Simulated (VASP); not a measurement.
# LiB18N18 (a cell with a defect) in VASP: notebook, part 3 of 3

VASP 6.6.1.

## Step 5: Single point, PBE

Input file INCAR:

```
SYSTEM = LiB18N18
  PREC = Accurate
  ENCUT = 520
  EDIFF = 1E-6
  ISMEAR = -1
  SIGMA = 0.01
  LREAL = Auto
  LASPH = .True.
  NELM = 60
  ALGO = Normal
  ISIF = 2
  LWAVE = .False.
  LCHARG = .False.
  GGA = PE
  NELECT = 146.0
  NBANDS = 98
```

Input file KPOINTS:

```
Automatic mesh
0
Gamma
  1 1 1
  0.25 0.25 0.25
```

Input file POSCAR:

```
LiB18N18
1.0
    7.4650312800      0.0000000000      0.0000000000
   -3.7325156400      6.4649067300      0.0000000000
    0.0000000000      0.0000000000      6.4954828800
B N Li
18 18 1
Direct
    0.1084871347      0.2202082813      0.2330256315
    0.2223120055      0.1096284958      0.7683641220
    0.1108384665      0.5556120374      0.2493208018
    0.2224679506      0.4473107070      0.7680398967
    0.1107369822      0.8870735866      0.2490983396
    0.2240253600      0.7793575701      0.7602207705
    0.4460920367      0.2203055759      0.2332290036
    0.5576974032      0.1120181667      0.7519005269
    0.4462379075      0.5579973773      0.2329554289
    0.5600357588      0.4474141888      0.7681328844
    0.4445056347      0.8882603013      0.2411274156
    0.5578069446      0.7805583608      0.7522620089
    0.7782002451      0.2219666980      0.2410188786
    0.8891954115      0.1119211816      0.7520706451
    0.7793504771      0.5557071664      0.2490912577
    0.8903558065      0.4456693840      0.7599966148
    0.7781923830      0.8882793271      0.2405334644
    0.8903474649      0.7793332851      0.7606680044
    0.1139620054      0.2237330035      0.7569868308
    0.2225227154      0.1117991381      0.2440830080
    0.1128111647      0.5569433791      0.7638737707
    0.2226266530      0.4438665738      0.2443815232
    0.1127629908      0.8893667365      0.7647500720
    0.2221559418      0.7776042579      0.2500191333
    0.4459128194      0.2237534214      0.7569041580
    0.5557386750      0.1106794003      0.2373130726
    0.4460304837      0.5558517934      0.7573977318
    0.5545871853      0.4438900853      0.2441993966
    0.4463820646      0.8900262974      0.7513535314
    0.5557791334      0.7782533005      0.2366895623
    0.7797561459      0.2233322243      0.7511701732
    0.8882074178      0.1107165238      0.2366024249
    0.7803340099      0.5569002231      0.7643026841
    0.8887877844      0.4442948862      0.2498411635
    0.7797775472      0.8899477193      0.7521865718
    0.8887723480      0.7776798970      0.2490621606
    0.3340533796      0.3336243027      0.5004156057
```

Potentials or basis: VASP PAW PBE potentials, release 64 (B, N, Li_sv).

Command:

```console
cat potpaw_PBE.64/B/POTCAR potpaw_PBE.64/N/POTCAR potpaw_PBE.64/Li_sv/POTCAR > POTCAR
mpirun -np 1 vasp_std > vasp.out
```

OUTCAR:

```text
SYSTEM = LiB18N18
   PREC = Accurate
   ENCUT = 520
   EDIFF = 1E-6
   ISMEAR = -1
   LREAL = Auto
   LASPH = .True.
   NELM = 60
   ISIF = 2
   GGA = PE
   NELECT = 146.0

 ion  position               nearest neighbor table
   1  0.108  0.220  0.233-  32 1.42  20 1.44  22 1.45  37 2.27
   2  0.222  0.110  0.768-  23 1.42  19 1.44  25 1.45  37 2.26
   3  0.111  0.556  0.249-  24 1.44  34 1.44  22 1.45
   4  0.222  0.447  0.768-  21 1.42  27 1.45  19 1.45  37 2.27
   5  0.111  0.887  0.249-  24 1.43  36 1.44  20 1.45
   6  0.224  0.779  0.760-  23 1.43  21 1.44  29 1.44
   7  0.446  0.220  0.233-  26 1.42  20 1.45  28 1.45  37 2.27
   8  0.558  0.112  0.752-  29 1.44  31 1.44  25 1.45
   9  0.446  0.558  0.233-  30 1.42  28 1.44  22 1.45  37 2.26
  10  0.560  0.447  0.768-  33 1.42  27 1.44  25 1.45  37 2.27
  11  0.445  0.888  0.241-  30 1.43  26 1.44  24 1.44
  12  0.558  0.781  0.752-  29 1.43  35 1.44  27 1.45
  13  0.778  0.222  0.241-  32 1.43  26 1.44  34 1.44
  14  0.889  0.112  0.752-  31 1.43  35 1.44  19 1.45
  15  0.779  0.556  0.249-  34 1.43  36 1.44  28 1.45
  16  0.890  0.446  0.760-  33 1.43  21 1.44  31 1.44
[... 18 lines left out ...]
  35  0.780  0.890  0.752-  18 1.43  12 1.44  14 1.44
  36  0.889  0.778  0.249-  17 1.43   5 1.44  15 1.44
  37  0.334  0.334  0.500-   9 2.26   2 2.26   7 2.27   4 2.27   1 2.27  10 2.27

  LATTYP: Found a hexagonal cell.
 ALAT       =     7.4650312800
 C/A-ratio  =     0.8701213212

  Lattice vectors:

 A1 = (   7.4650312800,   0.0000000000,   0.0000000000)
 A2 = (  -3.7325156400,   6.4649067300,   0.0000000000)
 A3 = (   0.0000000000,   0.0000000000,   6.4954828800)

Analysis of symmetry for initial positions (statically):
=====================================================================
 Subroutine PRICEL returns:
 Original cell was already a primitive cell.

 Routine SETGRP: Setting up the symmetry group for a
 hexagonal supercell.

 Subroutine GETGRP returns: Found  1 space group operations
 (whereof  1 operations were pure point group operations)
 out of a pool of 24 trial point group operations.

The static configuration has the point symmetry C_1 .

Analysis of symmetry for dynamics (positions and initial velocities):
=====================================================================
 Subroutine PRICEL returns:
 Original cell was already a primitive cell.

 Routine SETGRP: Setting up the symmetry group for a
 hexagonal supercell.

 Subroutine GETGRP returns: Found  1 space group operations
 (whereof  1 operations were pure point group operations)
 out of a pool of 24 trial point group operations.

The dynamic configuration has the point symmetry C_1 .

 Subroutine INISYM returns: Found  1 space group operations
 (whereof  1 operations are pure point group operations),
 and found     1 'primitive' translations

----------------------------------------------------------------------------------------

                                     Primitive cell

  volume of cell :     313.4768

  direct lattice vectors                    reciprocal lattice vectors
     7.465031280  0.000000000  0.000000000     0.133957912  0.077340636  0.000000000
    -3.732515640  6.464906730  0.000000000     0.000000000  0.154681273  0.000000000
[... 113 lines left out ...]
 -0.250000  0.500000  0.250000      2.000000
  0.500000  0.250000  0.250000      2.000000
 -0.250000 -0.250000  0.250000      2.000000
  0.250000  0.500000  0.250000      2.000000
  0.500000 -0.250000  0.250000      2.000000
   k-points           NKPTS =      6   k-points in BZ     NKDIM =      6   number of bands    NBANDS=     98
   number of dos      NEDOS =    301   number of ions     NIONS =     37
   total plane-waves  NPLWV = 150528
   dimension x,y,z NGX =    56 NGY =   56 NGZ =   48
   dimension x,y,z NGXF=   112 NGYF=  112 NGZF=   96
   ions per type =              18  18   1
   NGX,Y,Z   is equivalent  to a cutoff of  12.47, 12.47, 12.29 a.u.
   NGXF,Y,Z  is equivalent  to a cutoff of  24.94, 24.94, 24.57 a.u.
 SYSTEM =  LiB18N18
   PREC   = accura    normal or accurate (medium, high low for compatibility)
   ISTART =      0    job   : 0-new  1-cont  2-samecut
   ICHARG =      2    charge: 1-file 2-atom 10-const
   ISPIN  =      1    spin polarized calculation?
   LNONCOLLINEAR =      F non collinear calculations
   LSORBIT =      F    spin-orbit coupling
   LASPH  =      T    aspherical Exc in radial PAW
   ENCUT  =  520.0 eV  38.22 Ry    6.18 a.u.  13.88 13.88 12.08*2*pi/ulx,y,z
   NELM   =     60;   NELMIN=  2; NELMDL= -5     # of ELM steps
   EDIFF  = 0.1E-05   stopping-criterion for ELM
   LREAL  =      T    real-space projection
   EDIFFG = 0.1E-04   stopping-criterion for IOM
   NSW    =      0    number of steps for IOM
   IBRION =     -1    ionic relax: 0-MD 1-quasi-New 2-CG
   NFREE  =      0    steps in history (QN), initial steepest desc. (CG)
   ISIF   =      2    stress and relaxation
   ISYM   =      2    0-nonsym 1-usesym 2-fastsym
   POTIM  = 0.5000    time-step for ionic-motion
   TEBEG  =    0.0;   TEEND  =   0.0 temperature during run
   PSTRESS=    0.0 pullay stress
   NELECT =     146.0000    total number of electrons
   NUPDOWN=      -1.0000    fix difference up-down
   EMIN   =  10.00;   EMAX   =-10.00  energy-range for DOS
   EFERMI =   0.00;   METHOD = LEGACY
   ISMEAR =    -1;   SIGMA  =   0.01  broadening in eV -4-tet -1-fermi 0-gaus
   EFERMI_NEDOS =   21; number of points for ismear=-14 and -15
   IALGO  =     38    algorithm
   IMIX   =      4    mixing-type and parameters
     AMIX     =   0.40;   BMIX     =  1.00
     AMIX_MAG =   1.60;   BMIX_MAG =  1.00
  volume/ion in A,a.u.               =       8.47        57.17
  Fermi-wavevector in a.u.,A,eV,Ry     =   1.268987  2.398039 21.909859  1.610329
  Thomas-Fermi vector in A             =   2.402053
   LORBIT       =      0    0 simple, 1 ext, 2 COOP (PROOUT), +10 PAW based schemes
   GGA     = PE    functional components
   LHFCALC =     F    Hartree Fock is set to
   AEXX    =    0.0000 exact exchange contribution
   IVDW    =     0    specifies the selected vdW correction
   LEPSILON=     F    determine dielectric tensor
   LRPA    =     F    only Hartree local field effects (RPA)
 non-spin polarized calculation
  energy-cutoff  :      520.00
  volume of cell :      313.48
 maximum number of plane-waves:      8452
   NGX = 27   NGY = 27   NGZ = 25

 number of electron     145.9999998 magnetization

 Free energy of the ion-electron system (eV)
  ---------------------------------------------------
  ext. energy  EPLUGINS =         0.00000000
  ---------------------------------------------------
  free energy    TOTEN  =      -323.53882275 eV

  energy without entropy =     -323.53882275  energy(sigma->0) =     -323.53882275

 E-fermi :   2.8325     XC(G=0): -10.3180

 val. band max:        2.4622008750   @ k =   0.2500   0.2500   0.2500
 cond. band min:       7.1831284473   @ k =   0.2500   0.2500   0.2500
 fundamental gap:      4.7209275723
 Fermi energy:         2.8325089028

 k-point     1 :       0.2500    0.2500    0.2500
  band No.  band energies     occupation
      1     -41.9562      2.00000
      2     -14.8045      2.00000
      3     -14.5745      2.00000
      4     -14.3038      2.00000
      5     -14.1689      2.00000
      6     -14.0826      2.00000
[... 517 lines left out ...]
     84       9.5004      0.00000
     85       9.8179      0.00000
 [bands above 85 left out]

------------------------ aborting loop because EDIFF is reached ----------------------------------------

  FORCE on cell =-STRESS in cart. coord.  units (eV):
  Direction    XX          YY          ZZ          XY          YZ          ZX
  --------------------------------------------------------------------------------------
  -------------------------------------------------------------------------------------
  Total       17.7448109     16.5207718      1.3284237     -1.1400226     -0.0391609      0.0347731
  in kB       90.6935957     84.4375408      6.7895635     -5.8266471     -0.2001513      0.1777252
  external PRESSURE =      60.6402333 kB  Pullay stress =       0.0000000 kB

 VOLUME and BASIS-vectors are now :
 -----------------------------------------------------------------------------
  energy-cutoff  :      520.00
  volume of cell :      313.48
      direct lattice vectors                 reciprocal lattice vectors
     7.465031280  0.000000000  0.000000000     0.133957912  0.077340636  0.000000000
    -3.732515640  6.464906730  0.000000000     0.000000000  0.154681273  0.000000000
     0.000000000  0.000000000  6.495482880     0.000000000  0.000000000  0.153953142

 POSITION                                       TOTAL-FORCE (eV/Angst)
 -----------------------------------------------------------------------------------
     -0.01207      1.42363      1.51361        -0.179450      0.112351     -0.003224
      1.25038      0.70874      4.99090         0.180599     -0.098405      0.003599
     -1.24642      3.59198      1.61946        -0.194658      0.107026      0.011029
     -0.00886      2.89182      4.98879         0.157557     -0.088542      0.000621
     -2.48436      5.73485      1.61801        -0.178122      0.113509     -0.005001
     -1.23661      5.03847      4.93800         0.196901     -0.107958     -0.005154
[... 29 lines left out ...]
      3.73201      5.02763      1.61778         0.190647     -0.111844      0.020060
      1.24846      2.15685      3.25044         0.001929      0.004314      0.010130
 -----------------------------------------------------------------------------------
    total drift:                                0.003950      0.006619      0.000127

  FREE ENERGIE OF THE ION-ELECTRON SYSTEM (eV)
  ---------------------------------------------------
  free  energy   TOTEN  =      -323.5388227549 eV

  energy  without entropy=     -323.5388227549  energy(sigma->0) =     -323.53882275
```

Run time: 3.2 min. Hardware: 1 thread of Intel Xeon 6975P-C (Granite Rapids), shared host; peak memory 0.43 GiB.

Results:

```
Free energy   : -323.5388 eV
Largest force : 0.230 eV/Å
```

Forces on the atoms (eV/Å):
```
B   -0.179  0.112 -0.003
B    0.181 -0.098  0.004
B   -0.195  0.107  0.011
B    0.158 -0.089  0.001
B   -0.178  0.114 -0.005
B    0.197 -0.108 -0.005
B   -0.160  0.093 -0.002
B    0.198 -0.108 -0.011
B   -0.180  0.098 -0.003
B    0.181 -0.113  0.000
B   -0.192  0.110  0.005
B    0.179 -0.112  0.003
B   -0.199  0.107  0.004
B    0.192 -0.101  0.004
B   -0.194  0.099 -0.004
B    0.199 -0.110 -0.005
B   -0.191  0.117 -0.008
B    0.190 -0.112  0.009
N   -0.182  0.093 -0.007
N    0.176 -0.100  0.015
N   -0.186  0.098  0.010
N    0.178 -0.110 -0.010
N   -0.188  0.102  0.000
N    0.191 -0.101 -0.011
N   -0.180  0.111  0.007
N    0.187 -0.101 -0.010
N   -0.176  0.094 -0.022
N    0.182 -0.094  0.007
N   -0.190  0.100  0.009
N    0.186 -0.102 -0.004
N   -0.202  0.110  0.011
N    0.191 -0.116  0.000
N   -0.193  0.115  0.006
N    0.202 -0.110 -0.009
N   -0.192  0.111 -0.019
N    0.191 -0.112  0.020
Li   0.002  0.004  0.010
```

Caveat: the cell carries a net charge on a neutralising background, which shifts energy and pressure; the cell is charged against a uniform background, so pressure and absolute levels hang on convention; the cutoff is under 1.25 times the usual one of these potentials, so pressure, stress and relaxed cells hold a basis-set (Pulay) error.

## Step 6: Single point, PBE

Input file INCAR:

```
SYSTEM = LiB18N18
PREC = Accurate ; ENCUT = 520
EDIFF = 1E-7 ; ISMEAR = -1
SIGMA = 0.01 ; LREAL = Auto
LASPH = .True. ; NELM = 100
ALGO = Normal ; ISIF = 2
LWAVE = .False. ; LCHARG = .False.
GGA = PE ; NBANDS = 98
NELECT = 146.0
```

Input file KPOINTS:

```
Automatic mesh
0
Gamma
  2 2 2
  0.5 0.5 0.5
```

Input file POSCAR:

```
LiB18N18
1.0
    7.4650312800      0.0000000000      0.0000000000
   -3.7325156400      6.4649067300      0.0000000000
    0.0000000000      0.0000000000      6.4954828800
B N Li
18 18 1
Direct
    0.1119403800      0.2217070400      0.2402870500
    0.2221090700      0.1114410300      0.7609394300
    0.1119440900      0.5554083800      0.2408537300
    0.2209450900      0.4440188500      0.7523401200
    0.1131300700      0.8891558000      0.2489846800
    0.2221487200      0.7777936200      0.7602982600
    0.4445090100      0.2205290600      0.2488401300
    0.5558325100      0.1114891200      0.7603674400
    0.4422844600      0.5536571000      0.2327153700
    0.5540412300      0.4417740300      0.7684602100
    0.4446170800      0.8890286700      0.2491002900
    0.5542333000      0.7794056500      0.7681658900
    0.7782814100      0.2216930700      0.2408695700
    0.8895773000      0.1126427100      0.7523987000
    0.7798910800      0.5538158300      0.2331205100
    0.8894689200      0.4441393900      0.7520411200
    0.7800292700      0.8914012100      0.2328848300
    0.8917987400      0.7795285600      0.7683141200
    0.1115013000      0.2220186200      0.7524450700
    0.2225697300      0.1111546300      0.2488627100
    0.1115186400      0.5554444600      0.7514374900
    0.2219849500      0.4441417100      0.2363532900
    0.1120821400      0.8890047500      0.7647066800
    0.2225671200      0.7777271800      0.2497469900
    0.4445297400      0.2214858800      0.7647929500
    0.5559282500      0.1110186700      0.2496649800
    0.4456816500      0.5558443000      0.7572533600
    0.5563200300      0.4452501500      0.2439065000
    0.4445637800      0.8890683500      0.7639135000
    0.5564104800      0.7772984500      0.2441529300
    0.7781798500      0.2221538300      0.7515133100
    0.8895224000      0.1116551000      0.2365612100
    0.7776369800      0.5558531200      0.7568960600
    0.8895066200      0.4441020000      0.2372218300
    0.7777620400      0.8879289000      0.7574069500
    0.8884181400      0.7773383300      0.2440843500
    0.6663375800      0.6659592500      0.5006173000
```

Potentials or basis: VASP PAW PBE potentials, release 64 (B, N, Li_sv).

Command:

```console
cat potpaw_PBE.64/B/POTCAR potpaw_PBE.64/N/POTCAR potpaw_PBE.64/Li_sv/POTCAR > POTCAR
mpirun -np 1 vasp_std > vasp.out
```

Run time: 8.1 min. Hardware: 1 thread of Intel Xeon 6975P-C (Granite Rapids), shared host; peak memory 0.5 GiB.

Results (log left out):

```yaml
Free_energy: -323.0317 eV
Largest_force: 0.230 eV/Å
```

Forces in eV/Å, atoms in the order of the input:
```
B   -0.189  0.112 -0.008
B    0.192 -0.114  0.012
B   -0.188  0.103  0.003
B    0.185 -0.105  0.003
B   -0.183  0.105 -0.005
B    0.189 -0.114 -0.006
B   -0.167  0.104 -0.003
B    0.188 -0.108 -0.006
B   -0.187  0.109 -0.002
B    0.188 -0.107 -0.003
B   -0.201  0.111  0.012
B    0.145 -0.086 -0.009
B   -0.195  0.105  0.004
B    0.169 -0.108  0.003
B   -0.148  0.082  0.008
B    0.198 -0.109 -0.012
B   -0.180  0.095  0.007
B    0.181 -0.118 -0.002
N   -0.183  0.122 -0.031
N    0.188 -0.121  0.030
N   -0.201  0.112  0.000
N    0.186 -0.108 -0.004
N   -0.188  0.116  0.004
N    0.200 -0.107  0.001
N   -0.186  0.108  0.006
N    0.182 -0.097  0.001
N   -0.167  0.099  0.001
N    0.170 -0.087  0.002
N   -0.168  0.098  0.018
N    0.187 -0.121 -0.018
N   -0.189  0.098  0.000
N    0.191 -0.099 -0.007
N   -0.183  0.123  0.022
N    0.176 -0.092 -0.014
N   -0.169  0.091 -0.006
N    0.159 -0.098  0.000
Li   0.005  0.007  0.001
```

Levels at points of the mesh, in eV from the Fermi level:
| k point | band 71 | band 72 | band 73 | band 74 | band 75 | band 76 |
| --- | --- | --- | --- | --- | --- | --- |
| (0.25, 0.25, 0.25) | -0.87 | -0.82 | -0.56 | 4.15 | 4.18 | 4.38 |

Caveat: the cell carries a net charge on a neutralising background, which shifts energy and pressure; the cell is charged against a uniform background, so pressure and absolute levels hang on convention; the cutoff is under 1.25 times the usual one of these potentials, so pressure, stress and relaxed cells hold a basis-set (Pulay) error.
